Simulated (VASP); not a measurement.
# Gap, carriers and strain in HfO2, part 6 of 8

Wanted: where the band edges of HfO2 lie, how heavy the carriers are and how strain moves the gap. The start is a cell from a database of measured crystal structures.

VASP 6.6.1, plane waves and PAW; the level of theory is named at each step.

So far, least gap on mesh and path (eV): step 3 (bands on a dense mesh, LDA) 3.52; step 5 (bands with spin-orbit coupling, LDA, spin-orbit coupling) 3.51; step 8 (bands on the mesh of the strain series, LDA) 3.52.

## 9. Strained cell, atoms relaxed, strain hydrostatic -0.5 %

Level of this step: LDA; plane waves and PAW (Hf_pv, O) (VASP).

Strain can move atoms inside the cell where symmetry leaves them free, so a relaxation comes before the gap is read.

Input file INCAR:

```
SYSTEM = HfO2
PREC = Accurate
ENCUT = 520
EDIFF = 1E-06
NELM = 100
ISMEAR = 0
SIGMA = 0.02
LREAL = .FALSE.
ALGO = Normal
GGA = CA
NBANDS = 17
LORBIT = 11
LWAVE = .FALSE.
LCHARG = .FALSE.
KPAR = 4
IBRION = 2
NSW = 30
ISIF = 2
EDIFFG = -0.003
```

Input file POSCAR:

```
HfO2
1.0
    0.0000000000      2.5447125000      2.5447125000
    2.5447125000      0.0000000000      2.5447125000
    2.5447125000      2.5447125000      0.0000000000
Hf O
1 2
Direct
    0.0000000000      0.0000000000      0.0000000000
    0.2500000000      0.2500000000      0.2500000000
    0.7500000000      0.7500000000      0.7500000000
```

Input file KPOINTS:

```
Automatic mesh
0
Gamma
10 10 10
0 0 0
```

The projector-augmented-wave data sets are Hf_pv and O (LDA family, release 64).

Run with:

```
$ mpirun -np 4 vasp_std
```

Log:

```text
[... set-up lines as in an earlier step ...]
 entering main loop
       N       E                     dE             d eps       ncg     rms          rms(c)
DAV:   1     0.878142054040E+02    0.87814E+02   -0.12780E+04  1598   0.128E+03
DAV:   2    -0.349120073040E+02   -0.12273E+03   -0.11773E+03  2097   0.296E+02
DAV:   3    -0.386210441144E+02   -0.37090E+01   -0.36992E+01  1868   0.467E+01
DAV:   4    -0.386416441510E+02   -0.20600E-01   -0.20595E-01  2097   0.389E+00
DAV:   5    -0.386417824580E+02   -0.13831E-03   -0.13830E-03  1898   0.288E-01    0.483E+01
DAV:   6    -0.332118019403E+02    0.54300E+01   -0.23129E+01  1657   0.335E+01    0.425E+01
DAV:   7    -0.330426115519E+02    0.16919E+00   -0.83483E-01  1811   0.743E+00    0.294E+01
DAV:   8    -0.329874122261E+02    0.55199E-01   -0.31992E-01  1630   0.510E+00    0.867E+00
DAV:   9    -0.329654333316E+02    0.21979E-01   -0.60934E-02  1658   0.213E+00    0.244E+00
DAV:  10    -0.329650866778E+02    0.34665E-03   -0.26766E-03  2048   0.390E-01    0.783E-02
DAV:  11    -0.329650726285E+02    0.14049E-04   -0.13979E-04  1801   0.943E-02    0.675E-02
DAV:  12    -0.329650735793E+02   -0.95077E-06   -0.84358E-06  2144   0.222E-02
   1 F= -.32965074E+02 E0= -.32965074E+02  d E =-.329651E+02
 curvature:   0.00 expect dE= 0.000E+00 dE for cont linesearch  0.000E+00
 trial: gam= 0.00000 g(F)=  0.121E-47 g(S)=  0.000E+00 ort = 0.000E+00 (trialstep = 0.100E+01)
 search vector abs. value=  0.100E-09
 reached required accuracy - stopping structural energy minimisation
```

Wall time 3.4 s (4 MPI ranks of Intel Xeon 6975P-C (Granite Rapids), shared host); peak memory 0.57 GiB; 12 s of CPU time.

Parts of OUTCAR (step 9):

```text
   ENCUT  =  520.0 eV  38.22 Ry    6.18 a.u.   6.69  6.69  6.69*2*pi/ulx,y,z

   NELECT =      22.0000    total number of electrons

 E-fermi :   4.0883

 k-point     1 :       0.0000    0.0000    0.0000
  band No.  band energies     occupation
    ...
      7      -1.3833      2.00000
      8      -1.3833      2.00000
      9       3.3464      2.00000
     10       3.3464      2.00000
     11       3.3464      2.00000
     12       7.6099      0.00000
     13       7.6099      0.00000
     14       9.5510      0.00000
     15      14.1761      0.00000
     16      14.1761      0.00000
    ...

  Total       -3.3221690     -3.3221690     -3.3221690      0.0000000     -0.0000000      0.0000000
  in kB     -161.5050603   -161.5050603   -161.5050603      0.0000000     -0.0000000      0.0000000
  external PRESSURE =    -161.5050603 kB  Pullay stress =       0.0000000 kB

 POSITION                                       TOTAL-FORCE (eV/Angst)
 -----------------------------------------------------------------------------------
      0.00000      0.00000      0.00000        -0.000000      0.000000     -0.000000
      1.27236      1.27236      1.27236        -0.000000     -0.000000     -0.000000
      3.81707      3.81707      3.81707         0.000000      0.000000      0.000000
 -----------------------------------------------------------------------------------
    total drift:                                0.000000      0.000000      0.000000

  FREE ENERGIE OF THE ION-ELECTRON SYSTEM (eV)
  ---------------------------------------------------
  free  energy   TOTEN  =       -32.9650735793 eV

  energy  without entropy=      -32.9650735793  energy(sigma->0) =      -32.96507358

[... 5 parts as in an earlier step ...]

[... 12 further parts left out ...]
```

CONTCAR:

```
HfO2
   1.00000000000000
     0.0000000000000000    2.5447125000000002    2.5447125000000002
     2.5447125000000002    0.0000000000000000    2.5447125000000002
     2.5447125000000002    2.5447125000000002    0.0000000000000000
  Hf              O
     1     2
Direct
     0.0000000000000000    0.0000000000000000    0.0000000000000000
     0.2500000000000000    0.2500000000000000    0.2500000000000000
     0.7500000000000000    0.7500000000000000    0.7500000000000000
```

The forces vanish from the start, and no atom moves.

This step gave:

```yaml
scf_cycles: 12
bands: 17
free_energy_toten: -32.97 eV
fermi_energy: 4.088 eV
pressure: -16.15 GPa
valence_top_at_k: 0.5, 0.5, 0
gap_on_the_k_mesh: 3.564 eV
least_direct_gap_on_the_k_mesh: 3.564 eV
```

## 10. Bands of the strained cell, strain hydrostatic -0.5 %

The gap is read at the strained, relaxed geometry.

Changes to INCAR since step 9:

```diff
@@ -10,3 +10,3 @@
 GGA = CA
-NBANDS = 17
+NBANDS = 24
 LORBIT = 11
@@ -15,5 +15,2 @@
 KPAR = 4
-IBRION = 2
-NSW = 30
 ISIF = 2
-EDIFFG = -0.003
```

POSCAR is that of step 9.

KPOINTS is that of step 9.

Input file KPOINTS_OPT:

```
Line mode
16
Line-mode
Reciprocal
  0.00000000   0.00000000   0.00000000 GAMMA
  0.50000000   0.00000000   0.50000000 X

  0.50000000   0.00000000   0.50000000 X
  0.50000000   0.25000000   0.75000000 W

  0.50000000   0.25000000   0.75000000 W
  0.37500000   0.37500000   0.75000000 K

  0.37500000   0.37500000   0.75000000 K
  0.00000000   0.00000000   0.00000000 GAMMA

  0.00000000   0.00000000   0.00000000 GAMMA
  0.50000000   0.50000000   0.50000000 L

  0.50000000   0.50000000   0.50000000 L
  0.62500000   0.25000000   0.62500000 U

  0.62500000   0.25000000   0.62500000 U
  0.50000000   0.25000000   0.75000000 W

  0.50000000   0.25000000   0.75000000 W
  0.50000000   0.50000000   0.50000000 L

  0.50000000   0.50000000   0.50000000 L
  0.37500000   0.37500000   0.75000000 K

  0.62500000   0.25000000   0.62500000 U
  0.50000000   0.00000000   0.50000000 X
```

Run with:

```
$ mpirun -np 4 vasp_std
```

Log:

```text
[... set-up lines as in an earlier step ...]
 entering main loop
       N       E                     dE             d eps       ncg     rms          rms(c)
DAV:   1     0.854927079572E+02    0.85493E+02   -0.11889E+04  2264   0.906E+02
DAV:   2    -0.347851107091E+02   -0.12028E+03   -0.11549E+03  2768   0.247E+02
DAV:   3    -0.386273233436E+02   -0.38422E+01   -0.38293E+01  2752   0.364E+01
DAV:   4    -0.386417200734E+02   -0.14397E-01   -0.14396E-01  2480   0.251E+00
DAV:   5    -0.386417837250E+02   -0.63652E-04   -0.63651E-04  2800   0.150E-01    0.483E+01
DAV:   6    -0.332196090828E+02    0.54222E+01   -0.15018E+01  2352   0.237E+01    0.419E+01
DAV:   7    -0.330451723649E+02    0.17444E+00   -0.63430E-01  2528   0.501E+00    0.294E+01
DAV:   8    -0.329966334529E+02    0.48539E-01   -0.33927E-01  2440   0.401E+00    0.107E+01
DAV:   9    -0.329654118303E+02    0.31222E-01   -0.64242E-02  2376   0.178E+00    0.334E+00
DAV:  10    -0.329651061249E+02    0.30571E-03   -0.17154E-03  2744   0.254E-01    0.603E-01
DAV:  11    -0.329650750729E+02    0.31052E-04   -0.15362E-04  2400   0.883E-02    0.178E-01
DAV:  12    -0.329650735546E+02    0.15183E-05   -0.45441E-06  2744   0.135E-02    0.307E-02
DAV:  13    -0.329650736263E+02   -0.71743E-07   -0.19597E-07  1328   0.298E-03
   1 F= -.32965074E+02 E0= -.32965074E+02  d E =-.492280E-69
 Start KPOINTS_OPT (optional k-point list driver)
k-point batch [1-47\160]
       N       E                     dE             ncg
DAV:   1    -0.354980745260E+04   -0.38367E+05     2264
DAV:   2    -0.883675541603E+04   -0.52869E+04     2904
DAV:   3    -0.901010520796E+04   -0.17335E+03     2520
DAV:   4    -0.901076103056E+04   -0.65582E+00     2704
DAV:   5    -0.901076432644E+04   -0.32959E-02     2584
DAV:   6    -0.901076435217E+04   -0.25730E-04     2656
DAV:   7    -0.901076435240E+04   -0.22866E-06     1848
[...]
k-point batch [142-160\160]
       N       E                     dE             ncg
DAV:   1     0.218270401760E+05   -0.18205E+05      912
DAV:   2     0.196214797961E+05   -0.22056E+04     1176
DAV:   3     0.195462945428E+05   -0.75185E+02     1000
DAV:   4     0.195460044586E+05   -0.29008E+00     1112
DAV:   5     0.195460031073E+05   -0.13512E-02     1024
DAV:   6     0.195460030974E+05   -0.99723E-05     1096
DAV:   7     0.195460030973E+05   -0.85500E-07      720
```

It took 10 s on 4 MPI ranks; peak memory 0.69 GiB.

Parts of OUTCAR (step 10):

```text
   NELECT =      22.0000    total number of electrons

 E-fermi :   4.1976

 k-point     1 :       0.0000    0.0000    0.0000
  band No.  band energies     occupation
    ...
      7      -1.3833      2.00000
      8      -1.3833      2.00000
      9       3.3464      2.00000
     10       3.3464      2.00000
     11       3.3464      2.00000
     12       7.6099      0.00000
     13       7.6099      0.00000
     14       9.5512      0.00000
     15      14.1761      0.00000
     16      14.1761      0.00000
    ...

  Total       -3.3203022     -3.3203022     -3.3203022      0.0000000      0.0000000     -0.0000000
  in kB     -161.4143089   -161.4143089   -161.4143089      0.0000000      0.0000000     -0.0000000
  external PRESSURE =    -161.4143089 kB  Pullay stress =       0.0000000 kB

 POSITION                                       TOTAL-FORCE (eV/Angst)
 -----------------------------------------------------------------------------------
      0.00000      0.00000      0.00000         0.000000      0.000000      0.000000
      1.27236      1.27236      1.27236         0.000000      0.000000     -0.000000
      3.81707      3.81707      3.81707        -0.000000     -0.000000      0.000000
 -----------------------------------------------------------------------------------
    total drift:                                0.000000      0.000000      0.000000

  FREE ENERGIE OF THE ION-ELECTRON SYSTEM (eV)
  ---------------------------------------------------
  free  energy   TOTEN  =       -32.9650736263 eV

  energy  without entropy=      -32.9650736263  energy(sigma->0) =      -32.96507363

[... 9 parts as in an earlier step ...]

[... 8 further parts left out ...]
```

This step gave:

* SCF cycles: 13
* bands: 24
* Fermi energy: 4.198 eV
* pressure: -16.14 GPa
* least gap on mesh and path: 3.564 eV
* least direct gap on mesh and path: 3.564 eV
* valence top at k: 0.5, 0, 0.5
* least direct gap at k: 0.5, 0, 0.5

Electronic bands along the path, in eV, zero at the valence-band top; v1 is the highest filled band, c1 the lowest empty one:

| point | v4 | v3 | v2 | v1 | c1 | c2 | c3 | c4 |
| --- | --- | --- | --- | --- | --- | --- | --- | --- |
| Γ | -5.34 | -0.61 | -0.61 | -0.61 | 3.66 | 3.66 | 5.60 | 10.22 |
| 0.53 of the way | -4.36 | -2.79 | -0.71 | -0.71 | 4.24 | 4.45 | 8.21 | 8.51 |
| X | -3.46 | -1.53 | -1.53 | 0.00 | 3.56 | 5.27 | 6.49 | 7.98 |
| 0.53 of the way | -3.17 | -1.89 | -1.46 | -0.11 | 4.05 | 5.19 | 6.59 | 7.50 |
| W | -2.56 | -2.56 | -1.40 | -0.21 | 4.61 | 4.92 | 6.92 | 6.92 |
| 0.47 of the way | -2.95 | -2.32 | -1.35 | -0.28 | 4.35 | 5.08 | 6.78 | 7.20 |
| K | -3.35 | -2.24 | -1.31 | -0.34 | 4.11 | 5.20 | 6.76 | 7.37 |
| 0.47 of the way | -3.03 | -2.96 | -2.39 | -0.60 | 4.14 | 4.88 | 7.03 | 8.14 |
| Γ | -5.34 | -0.61 | -0.61 | -0.61 | 3.66 | 3.66 | 5.60 | 10.22 |
| 0.47 of the way | -4.09 | -1.85 | -1.36 | -1.36 | 4.35 | 4.35 | 6.84 | 8.96 |
| L | -3.05 | -2.73 | -1.83 | -1.83 | 4.38 | 4.38 | 6.83 | 8.76 |
| 0.47 of the way | -3.89 | -2.08 | -1.77 | -1.30 | 4.32 | 4.73 | 6.82 | 8.14 |
| U | -3.35 | -2.24 | -1.31 | -0.34 | 4.11 | 5.20 | 6.76 | 7.37 |
| 0.47 of the way | -3.01 | -2.30 | -1.34 | -0.29 | 4.30 | 5.10 | 6.78 | 7.24 |
| W | -2.56 | -2.56 | -1.40 | -0.21 | 4.61 | 4.92 | 6.92 | 6.92 |
| 0.47 of the way | -3.45 | -2.25 | -1.24 | -1.23 | 4.40 | 4.81 | 6.85 | 7.81 |
| L | -3.05 | -2.73 | -1.83 | -1.83 | 4.38 | 4.38 | 6.83 | 8.76 |
| 0.47 of the way | -3.89 | -2.08 | -1.77 | -1.30 | 4.32 | 4.73 | 6.82 | 8.14 |
| K | -3.35 | -2.24 | -1.31 | -0.34 | 4.11 | 5.20 | 6.76 | 7.37 |
| jump to U | -3.35 | -2.24 | -1.31 | -0.34 | 4.11 | 5.20 | 6.76 | 7.37 |
| 0.53 of the way | -3.44 | -1.70 | -1.48 | -0.06 | 3.76 | 5.25 | 6.53 | 7.75 |
| X | -3.46 | -1.53 | -1.53 | 0.00 | 3.56 | 5.27 | 6.49 | 7.98 |

Of the projections kept (Hf, O), the largest for each band there; the rest of the weight can lie on other orbitals:

| point | v4 | v3 | v2 | v1 | c1 | c2 | c3 | c4 |
| --- | --- | --- | --- | --- | --- | --- | --- | --- |
| Γ | O 0.64 | O 0.95 | O 0.95 | O 0.95 | Hf 1.00 | Hf 1.00 | O 0.53 | Hf 0.68 |
| X | O 0.77 | O 0.75 | O 0.75 | O 1.00 | Hf 0.82 | Hf 1.00 | Hf 0.86 | Hf 0.80 |
| W | O 0.77 | O 0.77 | O 0.74 | O 1.00 | Hf 0.72 | Hf 0.97 | Hf 0.85 | Hf 0.85 |
| K | O 0.76 | O 0.73 | O 0.79 | O 0.97 | Hf 0.79 | Hf 0.94 | Hf 0.85 | Hf 0.83 |
| Γ | O 0.64 | O 0.95 | O 0.95 | O 0.95 | Hf 1.00 | Hf 1.00 | O 0.53 | Hf 0.68 |
| L | O 0.80 | O 0.85 | O 0.85 | O 0.85 | Hf 0.97 | Hf 0.97 | Hf 0.90 | O 0.77 |

Between step 8 and this run (strain hydrostatic -0.5 %) the value for the least gap on mesh and path moves from 3.52 eV to 3.56 eV.

## 11. Strained cell, atoms relaxed, strain hydrostatic 0.5 %

Changes to INCAR since step 10:

```diff
@@ -10,3 +10,3 @@
 GGA = CA
-NBANDS = 24
+NBANDS = 17
 LORBIT = 11
@@ -15,2 +15,5 @@
 KPAR = 4
+IBRION = 2
+NSW = 30
 ISIF = 2
+EDIFFG = -0.003
```

Input file POSCAR:

```
HfO2
1.0
    0.0000000000      2.5702875000      2.5702875000
    2.5702875000      0.0000000000      2.5702875000
    2.5702875000      2.5702875000      0.0000000000
Hf O
1 2
Direct
    0.0000000000      0.0000000000      0.0000000000
    0.2500000000      0.2500000000      0.2500000000
    0.7500000000      0.7500000000      0.7500000000
```

KPOINTS is that of step 10.

Run with:

```
$ mpirun -np 4 vasp_std
```

Log:

```text
[... set-up lines as in an earlier step ...]
 entering main loop
       N       E                     dE             d eps       ncg     rms          rms(c)
DAV:   1     0.912625921896E+02    0.91263E+02   -0.12776E+04  1598   0.127E+03
DAV:   2    -0.348357074971E+02   -0.12610E+03   -0.12348E+03  2062   0.295E+02
DAV:   3    -0.385584353525E+02   -0.37227E+01   -0.37132E+01  1938   0.473E+01
DAV:   4    -0.385792257075E+02   -0.20790E-01   -0.20786E-01  2055   0.388E+00
[...]
DAV:  11    -0.328456993349E+02    0.21289E-04   -0.14548E-04  1730   0.932E-02    0.821E-02
DAV:  12    -0.328457003576E+02   -0.10227E-05   -0.10809E-05  2150   0.246E-02    0.312E-02
DAV:  13    -0.328457003529E+02    0.46630E-08   -0.28650E-07   936   0.485E-03
   1 F= -.32845700E+02 E0= -.32845700E+02  d E =-.328457E+02
[...]
reached required accuracy - stopping structural energy minimisation
```

Run time: 3.6 s. Hardware: 4 MPI ranks; peak memory 0.57 GiB.

From OUTCAR (step 11):

```text
  Total       -4.7148367     -4.7148367     -4.7148367      0.0000000      0.0000000     -0.0000000
  in kB     -222.4344914   -222.4344914   -222.4344914      0.0000000      0.0000000     -0.0000000
  external PRESSURE =    -222.4344914 kB  Pullay stress =       0.0000000 kB

 POSITION                                       TOTAL-FORCE (eV/Angst)
 -----------------------------------------------------------------------------------
      0.00000      0.00000      0.00000        -0.000000      0.000000      0.000000
      1.28514      1.28514      1.28514        -0.000000     -0.000000     -0.000000
      3.85543      3.85543      3.85543         0.000000      0.000000      0.000000
 -----------------------------------------------------------------------------------
    total drift:                                0.000000      0.000000      0.000000

  FREE ENERGIE OF THE ION-ELECTRON SYSTEM (eV)
  ---------------------------------------------------
  free  energy   TOTEN  =       -32.8457003529 eV

  energy  without entropy=      -32.8457003529  energy(sigma->0) =      -32.84570035

[... 2 parts as in an earlier step ...]

[... 2 further parts left out ...]
[key lines of the parts left out:]
E-fermi :   3.8726
```

The forces vanish from the start, and no atom moves.

## 12. Bands of the strained cell, strain hydrostatic 0.5 %

Changes to INCAR since step 11:

```diff
@@ -10,3 +10,3 @@
 GGA = CA
-NBANDS = 17
+NBANDS = 24
 LORBIT = 11
@@ -15,5 +15,2 @@
 KPAR = 4
-IBRION = 2
-NSW = 30
 ISIF = 2
-EDIFFG = -0.003
```

POSCAR is that of step 11.

KPOINTS is that of step 11.

KPOINTS_OPT is that of step 10.

Run with:

```
$ mpirun -np 4 vasp_std
```

Log:

```text
[... set-up lines as in an earlier step ...]
 entering main loop
       N       E                     dE             d eps       ncg     rms          rms(c)
DAV:   1     0.809145579338E+02    0.80915E+02   -0.11685E+04  2256   0.897E+02
DAV:   2    -0.349353636108E+02   -0.11585E+03   -0.11106E+03  2816   0.240E+02
DAV:   3    -0.385660520935E+02   -0.36307E+01   -0.36200E+01  2696   0.356E+01
DAV:   4    -0.385793018849E+02   -0.13250E-01   -0.13250E-01  2544   0.244E+00
[...]
DAV:  11    -0.328457017979E+02    0.50439E-04   -0.18633E-04  2344   0.964E-02    0.188E-01
DAV:  12    -0.328457002433E+02    0.15547E-05   -0.63801E-06  2776   0.161E-02    0.221E-02
DAV:  13    -0.328457003547E+02   -0.11142E-06   -0.14030E-07  1400   0.245E-03
   1 F= -.32845700E+02 E0= -.32845700E+02  d E =-.282018E-34
 Start KPOINTS_OPT (optional k-point list driver)
k-point batch [1-47\160]
       N       E                     dE             ncg
DAV:   1    -0.380165796767E+04   -0.38893E+05     2264
DAV:   2    -0.907466991388E+04   -0.52730E+04     2856
DAV:   3    -0.924834293069E+04   -0.17367E+03     2664
DAV:   4    -0.924902415675E+04   -0.68123E+00     2608
DAV:   5    -0.924902764217E+04   -0.34854E-02     2704
DAV:   6    -0.924902767015E+04   -0.27987E-04     2560
DAV:   7    -0.924902767041E+04   -0.25571E-06     2008
[...]
k-point batch [142-160\160]
       N       E                     dE             ncg
DAV:   1     0.216755662269E+05   -0.18032E+05      912
DAV:   2     0.195105729359E+05   -0.21650E+04     1144
DAV:   3     0.194388149498E+05   -0.71758E+02     1024
DAV:   4     0.194385306846E+05   -0.28427E+00     1096
DAV:   5     0.194385292574E+05   -0.14272E-02     1048
DAV:   6     0.194385292462E+05   -0.11193E-04     1072
DAV:   7     0.194385292461E+05   -0.99750E-07      736
```

Wall time 10 s (4 MPI ranks); peak memory 0.68 GiB.

From OUTCAR (step 12):

```text
  Total       -4.7143194     -4.7143194     -4.7143194     -0.0000000      0.0000000     -0.0000000
  in kB     -222.4100873   -222.4100873   -222.4100873     -0.0000000      0.0000000     -0.0000000
  external PRESSURE =    -222.4100873 kB  Pullay stress =       0.0000000 kB

 POSITION                                       TOTAL-FORCE (eV/Angst)
 -----------------------------------------------------------------------------------
      0.00000      0.00000      0.00000         0.000000      0.000000      0.000000
      1.28514      1.28514      1.28514        -0.000000      0.000000     -0.000000
      3.85543      3.85543      3.85543         0.000000     -0.000000      0.000000
 -----------------------------------------------------------------------------------
    total drift:                                0.000000      0.000000      0.000000

  FREE ENERGIE OF THE ION-ELECTRON SYSTEM (eV)
  ---------------------------------------------------
  free  energy   TOTEN  =       -32.8457003547 eV

  energy  without entropy=      -32.8457003547  energy(sigma->0) =      -32.84570035

[... 2 parts as in an earlier step ...]

[... 1 further part left out ...]
[key lines of the parts left out:]
E-fermi :   3.8621
```

The run ends at a pressure of -22.24 GPa.

(Part 6 of 8 ends here.)

[Lines on the potential files, build, host, timing and source positions are cut from VASP's logs without a mark.]

[Logs are printed without paths, hosts, clocks, repeated set-up lines and the standing remarks that a program may print on its own settings, such as how far it seeks lower states.]

[Hosts, paths, dates, database ids (printed as entryN), source tags and the programs' standing remarks are cut or masked in the printed files.]

[In band tables of VASP the shares of atoms and orbitals are scaled to a sum of 1 inside the atoms' spheres.]
